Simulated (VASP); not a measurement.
# KTeO3 (Pm-3m) in VASP: single point with PBEsol

Aim: the single point of KTeO3 with PBEsol.

Everything below comes from runs of VASP 6.6.1. Logs are shortened: lines on timing, memory, paths and dates and some standing lists are left out, and cuts for length are marked.

### 1 The cell of the first run

Symmetry: Pm-3m, No. 221, cubic system. Conventional cell: a = 4.114 Å, b = 4.114 Å, c = 4.114 Å, α = 90.00°, β = 90.00°, γ = 90.00°. K (site symmetry m-3m) has 12 O at 2.91 Å and 8 Te at 3.56 Å within 3.8 Å. Te (site symmetry m-3m) has 6 O at 2.06 Å within 2.7 Å. O (site symmetry 4/mmm) has 2 Te at 2.06 Å within 2.7 Å. Within 2.7 Å of O (site symmetry 4/mmm) lie 2 Te at 2.06 Å.

### 2 Single point, PBEsol

The input, INCAR:

```
SYSTEM = KTeO3
PREC = Accurate
ENCUT = 600
EDIFF = 1E-6
ISMEAR = 0
SIGMA = 0.3
LREAL = .FALSE.
LASPH = .TRUE.
NELM = 120
ALGO = Normal
ISIF = 2
LWAVE = .FALSE.
LCHARG = .FALSE.
GGA = PS
NBANDS = 82
GGA_COMPAT = .FALSE.
```

The input, KPOINTS:

```
Automatic mesh
0
G
  2 2 4
  0 0 0
```

The input, POSCAR:

```
KTeO3
1.0
    8.2287800000      0.0000000000      0.0000000000
    0.0000000000      8.2287800000      0.0000000000
    0.0000000000      0.0000000000      4.1143900000
K Te O
4 4 12
Direct
    0.0000000000      0.0000000000      0.0000000000
    0.0000000000      0.5000000000      0.0000000000
    0.5000000000      0.0000000000      0.0000000000
    0.5000000000      0.5000000000      0.0000000000
    0.2500000000      0.2500000000      0.5000000000
    0.2500000000      0.7500000000      0.5000000000
    0.7500000000      0.2500000000      0.5000000000
    0.7500000000      0.7500000000      0.5000000000
    0.2500000000      0.2500000000      0.0000000000
    0.2500000000      0.0000000000      0.5000000000
    0.0000000000      0.2500000000      0.5000000000
    0.2500000000      0.7500000000      0.0000000000
    0.2500000000      0.5000000000      0.5000000000
    0.0000000000      0.7500000000      0.5000000000
    0.7500000000      0.2500000000      0.0000000000
    0.7500000000      0.0000000000      0.5000000000
    0.5000000000      0.2500000000      0.5000000000
    0.7500000000      0.7500000000      0.0000000000
    0.7500000000      0.5000000000      0.5000000000
    0.5000000000      0.7500000000      0.5000000000
```

Potentials or basis: VASP PAW PBE potentials, release 64 (K_sv, Te, O).

Started as:

```bash
cat potpaw_PBE.64/K_sv/POTCAR potpaw_PBE.64/Te/POTCAR potpaw_PBE.64/O/POTCAR > POTCAR
mpirun -np 1 vasp_std > vasp.out
```

OUTCAR:

```text
SYSTEM = KTeO3
   PREC = Accurate
   ENCUT = 600
   EDIFF = 1E-6
   ISMEAR = 0
   LREAL = .FALSE.
   LASPH = .TRUE.
   NELM = 120
   ISIF = 2
   GGA = PS

 ion  position               nearest neighbor table
   1  0.000  0.000  0.000-   5 3.56   6 3.56   7 3.56   8 3.56   5 3.56   6 3.56   7 3.56   8 3.56

   2  0.000  0.500  0.000-   5 3.56   6 3.56   7 3.56   8 3.56   5 3.56   6 3.56   7 3.56   8 3.56

   3  0.500  0.000  0.000-   5 3.56   6 3.56   7 3.56   8 3.56   5 3.56   6 3.56   7 3.56   8 3.56

   4  0.500  0.500  0.000-   5 3.56   6 3.56   7 3.56   8 3.56   5 3.56   6 3.56   7 3.56   8 3.56

   5  0.250  0.250  0.500-   9 2.06  10 2.06  11 2.06  13 2.06  17 2.06   9 2.06   3 3.56   4 3.56
                             1 3.56   1 3.56   2 3.56   3 3.56   4 3.56   2 3.56
   6  0.250  0.750  0.500-  10 2.06  12 2.06  13 2.06  14 2.06  20 2.06  12 2.06   3 3.56   4 3.56
                             1 3.56   1 3.56   2 3.56   3 3.56   4 3.56   2 3.56
   7  0.750  0.250  0.500-  11 2.06  15 2.06  16 2.06  17 2.06  19 2.06  15 2.06   3 3.56   4 3.56
                             1 3.56   1 3.56   2 3.56   3 3.56   4 3.56   2 3.56
   8  0.750  0.750  0.500-  14 2.06  16 2.06  18 2.06  19 2.06  20 2.06  18 2.06   3 3.56   4 3.56
                             1 3.56   1 3.56   2 3.56   3 3.56   4 3.56   2 3.56
   9  0.250  0.250  0.000-   5 2.06   5 2.06
  10  0.250  0.000  0.500-   5 2.06   6 2.06
  11  0.000  0.250  0.500-   5 2.06   7 2.06
  12  0.250  0.750  0.000-   6 2.06   6 2.06
  13  0.250  0.500  0.500-   5 2.06   6 2.06
  14  0.000  0.750  0.500-   6 2.06   8 2.06
  15  0.750  0.250  0.000-   7 2.06   7 2.06
  16  0.750  0.000  0.500-   7 2.06   8 2.06
  17  0.500  0.250  0.500-   5 2.06   7 2.06
  18  0.750  0.750  0.000-   8 2.06   8 2.06
  19  0.750  0.500  0.500-   7 2.06   8 2.06
  20  0.500  0.750  0.500-   6 2.06   8 2.06

  LATTYP: Found a simple tetragonal cell.
 ALAT       =     8.2287800000
 C/A-ratio  =     0.5000000000

  Lattice vectors:

 A1 = (   8.2287800000,   0.0000000000,   0.0000000000)
 A2 = (   0.0000000000,   8.2287800000,   0.0000000000)
 A3 = (   0.0000000000,   0.0000000000,   4.1143900000)

Analysis of symmetry for initial positions (statically):
=====================================================================
 Subroutine PRICEL returns following result:

  LATTYP: Found a simple cubic cell.
 ALAT       =     4.1143900000

  Lattice vectors:

 A1 = (   4.1143900000,   0.0000000000,   0.0000000000)
 A2 = (   0.0000000000,   4.1143900000,   0.0000000000)
 A3 = (   0.0000000000,   0.0000000000,   4.1143900000)

   4 primitive cells build up your supercell.

 Routine SETGRP: Setting up the symmetry group for a
 simple tetragonal supercell.

 Subroutine GETGRP returns: Found 16 space group operations
 (whereof 16 operations were pure point group operations)
 out of a pool of 16 trial point group operations.

The static configuration has the point symmetry D_4h.

Analysis of symmetry for dynamics (positions and initial velocities):
=====================================================================
 Subroutine PRICEL returns following result:

  LATTYP: Found a simple cubic cell.
 ALAT       =     4.1143900000

  Lattice vectors:

 A1 = (   4.1143900000,   0.0000000000,   0.0000000000)
 A2 = (   0.0000000000,   4.1143900000,   0.0000000000)
 A3 = (   0.0000000000,   0.0000000000,   4.1143900000)

   4 primitive cells build up your supercell.

 Routine SETGRP: Setting up the symmetry group for a
 simple tetragonal supercell.

 Subroutine GETGRP returns: Found 16 space group operations
 (whereof 16 operations were pure point group operations)
 out of a pool of 16 trial point group operations.

The dynamic configuration has the point symmetry D_4h.

 Subroutine INISYM returns: Found 16 space group operations
 (whereof 16 operations are pure point group operations),
 and found     4 'primitive' translations

----------------------------------------------------------------------------------------

                                     Primitive cell

  volume of cell :      69.6492

  direct lattice vectors                    reciprocal lattice vectors
     4.114390000  0.000000000  0.000000000     0.243049395  0.000000000  0.000000000
     0.000000000  4.114390000  0.000000000     0.000000000  0.243049395  0.000000000
     0.000000000  0.000000000  4.114390000     0.000000000  0.000000000  0.243049395

  length of vectors
     4.114390000  4.114390000  4.114390000     0.243049395  0.243049395  0.243049395

  position of ions in fractional coordinates (direct lattice)
     0.000000000  0.000000000  0.000000000
     0.500000000  0.500000000  0.500000000
     0.500000000  0.500000000  0.000000000
     0.500000000  0.000000000  0.500000000
     0.000000000  0.500000000  0.500000000

  ion indices of the primitive-cell ions
   primitive index   ion index
                 1           1
                 2           5
                 3           9
                 4          10
                 5          11

----------------------------------------------------------------------------------------

 KPOINTS: Automatic mesh

Automatic generation of k-mesh.
 Grid dimensions read from file:
 generate k-points for:    2    2    4

 Generating k-lattice:

  Cartesian coordinates                     Fractional coordinates (reciprocal lattice)
     0.060762349  0.000000000  0.000000000     0.500000000  0.000000000  0.000000000
     0.000000000  0.060762349  0.000000000     0.000000000  0.500000000  0.000000000
     0.000000000  0.000000000  0.060762349     0.000000000  0.000000000  0.250000000

  Length of vectors
     0.060762349  0.060762349  0.060762349

  Shift w.r.t. Gamma in fractional coordinates (k-lattice)
     0.000000000  0.000000000  0.000000000

 Subroutine IBZKPT returns following result:
 ===========================================

 Found      9 irreducible k-points:

 Following reciprocal coordinates:
            Coordinates               Weight
  0.000000  0.000000  0.000000      1.000000
  0.500000  0.000000  0.000000      2.000000
  0.500000  0.500000  0.000000      1.000000
  0.000000  0.000000  0.250000      2.000000
  0.500000  0.000000  0.250000      4.000000
  0.500000  0.500000  0.250000      2.000000
  0.000000  0.000000  0.500000      1.000000
  0.500000  0.000000  0.500000      2.000000
  0.500000  0.500000  0.500000      1.000000
   k-points           NKPTS =      9   k-points in BZ     NKDIM =      9   number of bands    NBANDS=     82
   number of dos      NEDOS =    301   number of ions     NIONS =     20
   total plane-waves  NPLWV = 176400
   dimension x,y,z NGX =    70 NGY =   70 NGZ =   36
   dimension x,y,z NGXF=   140 NGYF=  140 NGZF=   72
   ions per type =               4   4  12
   NGX,Y,Z   is equivalent  to a cutoff of  14.14, 14.14, 14.55 a.u.
   NGXF,Y,Z  is equivalent  to a cutoff of  28.28, 28.28, 29.09 a.u.
 SYSTEM =  KTeO3
   PREC   = accura    normal or accurate (medium, high low for compatibility)
   ISTART =      0    job   : 0-new  1-cont  2-samecut
   ICHARG =      2    charge: 1-file 2-atom 10-const
   ISPIN  =      1    spin polarized calculation?
   LNONCOLLINEAR =      F non collinear calculations
   LSORBIT =      F    spin-orbit coupling
   LASPH  =      T    aspherical Exc in radial PAW
   ENCUT  =  600.0 eV  44.10 Ry    6.64 a.u.  16.43 16.43  8.22*2*pi/ulx,y,z
   NELM   =    120;   NELMIN=  2; NELMDL= -5     # of ELM steps
   EDIFF  = 0.1E-05   stopping-criterion for ELM
   LREAL  =      F    real-space projection
   EDIFFG = 0.1E-04   stopping-criterion for IOM
   NSW    =      0    number of steps for IOM
   IBRION =     -1    ionic relax: 0-MD 1-quasi-New 2-CG
   NFREE  =      0    steps in history (QN), initial steepest desc. (CG)
   ISIF   =      2    stress and relaxation
   ISYM   =      2    0-nonsym 1-usesym 2-fastsym
   POTIM  = 0.5000    time-step for ionic-motion
   TEBEG  =    0.0;   TEEND  =   0.0 temperature during run
   PSTRESS=    0.0 pullay stress
   NELECT =     132.0000    total number of electrons
   NUPDOWN=      -1.0000    fix difference up-down
   EMIN   =  10.00;   EMAX   =-10.00  energy-range for DOS
   EFERMI =   0.00;   METHOD = LEGACY
   ISMEAR =     0;   SIGMA  =   0.30  broadening in eV -4-tet -1-fermi 0-gaus
   EFERMI_NEDOS =   21; number of points for ismear=-14 and -15
   IALGO  =     38    algorithm
   IMIX   =      4    mixing-type and parameters
     AMIX     =   0.40;   BMIX     =  1.00
     AMIX_MAG =   1.60;   BMIX_MAG =  1.00
  volume/ion in A,a.u.               =      13.93        94.00
  Fermi-wavevector in a.u.,A,eV,Ry     =   1.276264  2.411790 22.161864  1.628851
  Thomas-Fermi vector in A             =   2.408930
   LORBIT       =      0    0 simple, 1 ext, 2 COOP (PROOUT), +10 PAW based schemes
   GGA     = PS    functional components
   LHFCALC =     F    Hartree Fock is set to
   AEXX    =    0.0000 exact exchange contribution
   IVDW    =     0    specifies the selected vdW correction
   LEPSILON=     F    determine dielectric tensor
   LRPA    =     F    only Hartree local field effects (RPA)
 non-spin polarized calculation
 Gauss-broadening in eV      SIGMA  =   0.30
  energy-cutoff  :      600.00
  volume of cell :      278.60
 maximum number of plane-waves:      9405
 NGX is ok and might be reduce to    70
   NGX = 33   NGY = 33   NGZ = 17

 number of electron     132.0000024 magnetization

 Free energy of the ion-electron system (eV)
  ---------------------------------------------------
  ext. energy  EPLUGINS =         0.00000000
  ---------------------------------------------------
  free energy    TOTEN  =      -107.85014037 eV

  energy without entropy =     -107.74885342  energy(sigma->0) =     -107.79949690

 E-fermi :   4.5383     XC(G=0): -10.5611

 val. band max:        4.1971063941   @ k =   0.0000   0.0000   0.5000
 cond. band min:       4.7484282657   @ k =   0.5000   0.0000   0.0000
 fundamental gap:      0.5513218716
 Fermi energy:         4.5383197022

 k-point     1 :       0.0000    0.0000    0.0000
  band No.  band energies     occupation
      1     -23.8819      2.00000
      2     -23.8640      2.00000
      3     -23.8640      2.00000
      4     -23.8507      2.00000
      5     -15.8401      2.00000
      6     -15.2770      2.00000
[... 70 lines left out ...]
     77      11.8645      0.00000
     78      11.8648      0.00000

 k-point     2 :       0.5000    0.0000    0.0000
  band No.  band energies     occupation
      1     -23.8730      2.00000
      2     -23.8730      2.00000
      3     -23.8574      2.00000
      4     -23.8574      2.00000
      5     -15.6147      2.00000
      6     -15.6147      2.00000
[... 70 lines left out ...]
     77      11.4580      0.00000
     78      11.4585      0.00000
[... 484 lines left out ...]
     77      10.3885      0.00000
     78      10.3885      0.00000

 k-point     9 :       0.5000    0.5000    0.5000
  band No.  band energies     occupation
      1     -23.8515      2.00000
      2     -23.8515      2.00000
      3     -23.8515      2.00000
      4     -23.8515      2.00000
      5     -14.6977      2.00000
      6     -14.6977      2.00000
[... 70 lines left out ...]
     77      10.2879      0.00000
     78      10.2879      0.00000
 [bands above 78 left out]

------------------------ aborting loop because EDIFF is reached ----------------------------------------

  FORCE on cell =-STRESS in cart. coord.  units (eV):
  Direction    XX          YY          ZZ          XY          YZ          ZX
  --------------------------------------------------------------------------------------
  -------------------------------------------------------------------------------------
  Total       -6.5530249     -6.5530249     -6.5503845      0.0000000      0.0000000     -0.0000000
  in kB      -37.6856528    -37.6856528    -37.6704683      0.0000000      0.0000000     -0.0000000
  external PRESSURE =     -37.6805913 kB  Pullay stress =       0.0000000 kB

 VOLUME and BASIS-vectors are now :
 -----------------------------------------------------------------------------
  energy-cutoff  :      600.00
  volume of cell :      278.60
      direct lattice vectors                 reciprocal lattice vectors
     8.228780000  0.000000000  0.000000000     0.121524697  0.000000000  0.000000000
     0.000000000  8.228780000  0.000000000     0.000000000  0.121524697  0.000000000
     0.000000000  0.000000000  4.114390000     0.000000000  0.000000000  0.243049395

 POSITION                                       TOTAL-FORCE (eV/Angst)
 -----------------------------------------------------------------------------------
      0.00000      0.00000      0.00000        -0.000000      0.000000     -0.000000
      0.00000      4.11439      0.00000        -0.000000      0.000000      0.000000
      4.11439      0.00000      0.00000        -0.000000      0.000000      0.000000
      4.11439      4.11439      0.00000        -0.000000      0.000000      0.000000
      2.05720      2.05720      2.05720         0.000000     -0.000000      0.000000
      2.05720      6.17159      2.05720         0.000000     -0.000000     -0.000000
[... 12 lines left out ...]
      6.17159      4.11439      2.05720        -0.000000      0.000000      0.000000
      4.11439      6.17159      2.05720        -0.000000     -0.000000      0.000000
 -----------------------------------------------------------------------------------
    total drift:                                0.000000     -0.000000     -0.000000

  FREE ENERGIE OF THE ION-ELECTRON SYSTEM (eV)
  ---------------------------------------------------
  free  energy   TOTEN  =      -107.8501403692 eV

  energy  without entropy=     -107.7488534230  energy(sigma->0) =     -107.79949690
```

Wall time 13 min (1 thread of Intel Xeon Platinum 8375C at 2.90GHz (Ice Lake), shared host); peak memory 0.52 GiB.

Results:

```yaml
Free_energy: -107.8501 eV
Pressure: -3.8 GPa
Band_gap_on_the_k_mesh: zero (bands 66 and 67 overlap by 3.29 eV)
```

Levels at points of the mesh, in eV from the Fermi level:
| k point | band 64 | band 65 | band 66 | band 67 | band 68 | band 69 |
| --- | --- | --- | --- | --- | --- | --- |
| (0.00, 0.00, 0.00) | -2.35 | -1.39 | -0.34 | -0.34 | 1.85 | 3.22 |
| (0.50, 0.00, 0.00) | -2.04 | -1.87 | -1.87 | 0.21 | 0.21 | 3.80 |
| (0.50, 0.50, 0.00) | -1.98 | -1.50 | -1.50 | -1.50 | -1.50 | 6.02 |
| (0.00, 0.00, 0.50) | -1.36 | -0.34 | 1.79 | 1.79 | 1.79 | 1.85 |
| (0.50, 0.00, 0.50) | -1.38 | 0.21 | 0.21 | 1.87 | 1.87 | 2.55 |
| (0.50, 0.50, 0.50) | -1.73 | 0.44 | 0.44 | 0.44 | 0.44 | 3.18 |

Caveat: the k points lie up to 0.38 Å⁻¹ apart, too coarse for converged energies and pressures of a metal; so wide a smearing shifts energies and pressures; the PAW data sets were made with another functional, which shifts forces and pressure a little; spin-orbit coupling is left out, which moves the levels of the heavy elements.

The gap in the log of VASP goes by the Fermi energy; the results here count the filled bands.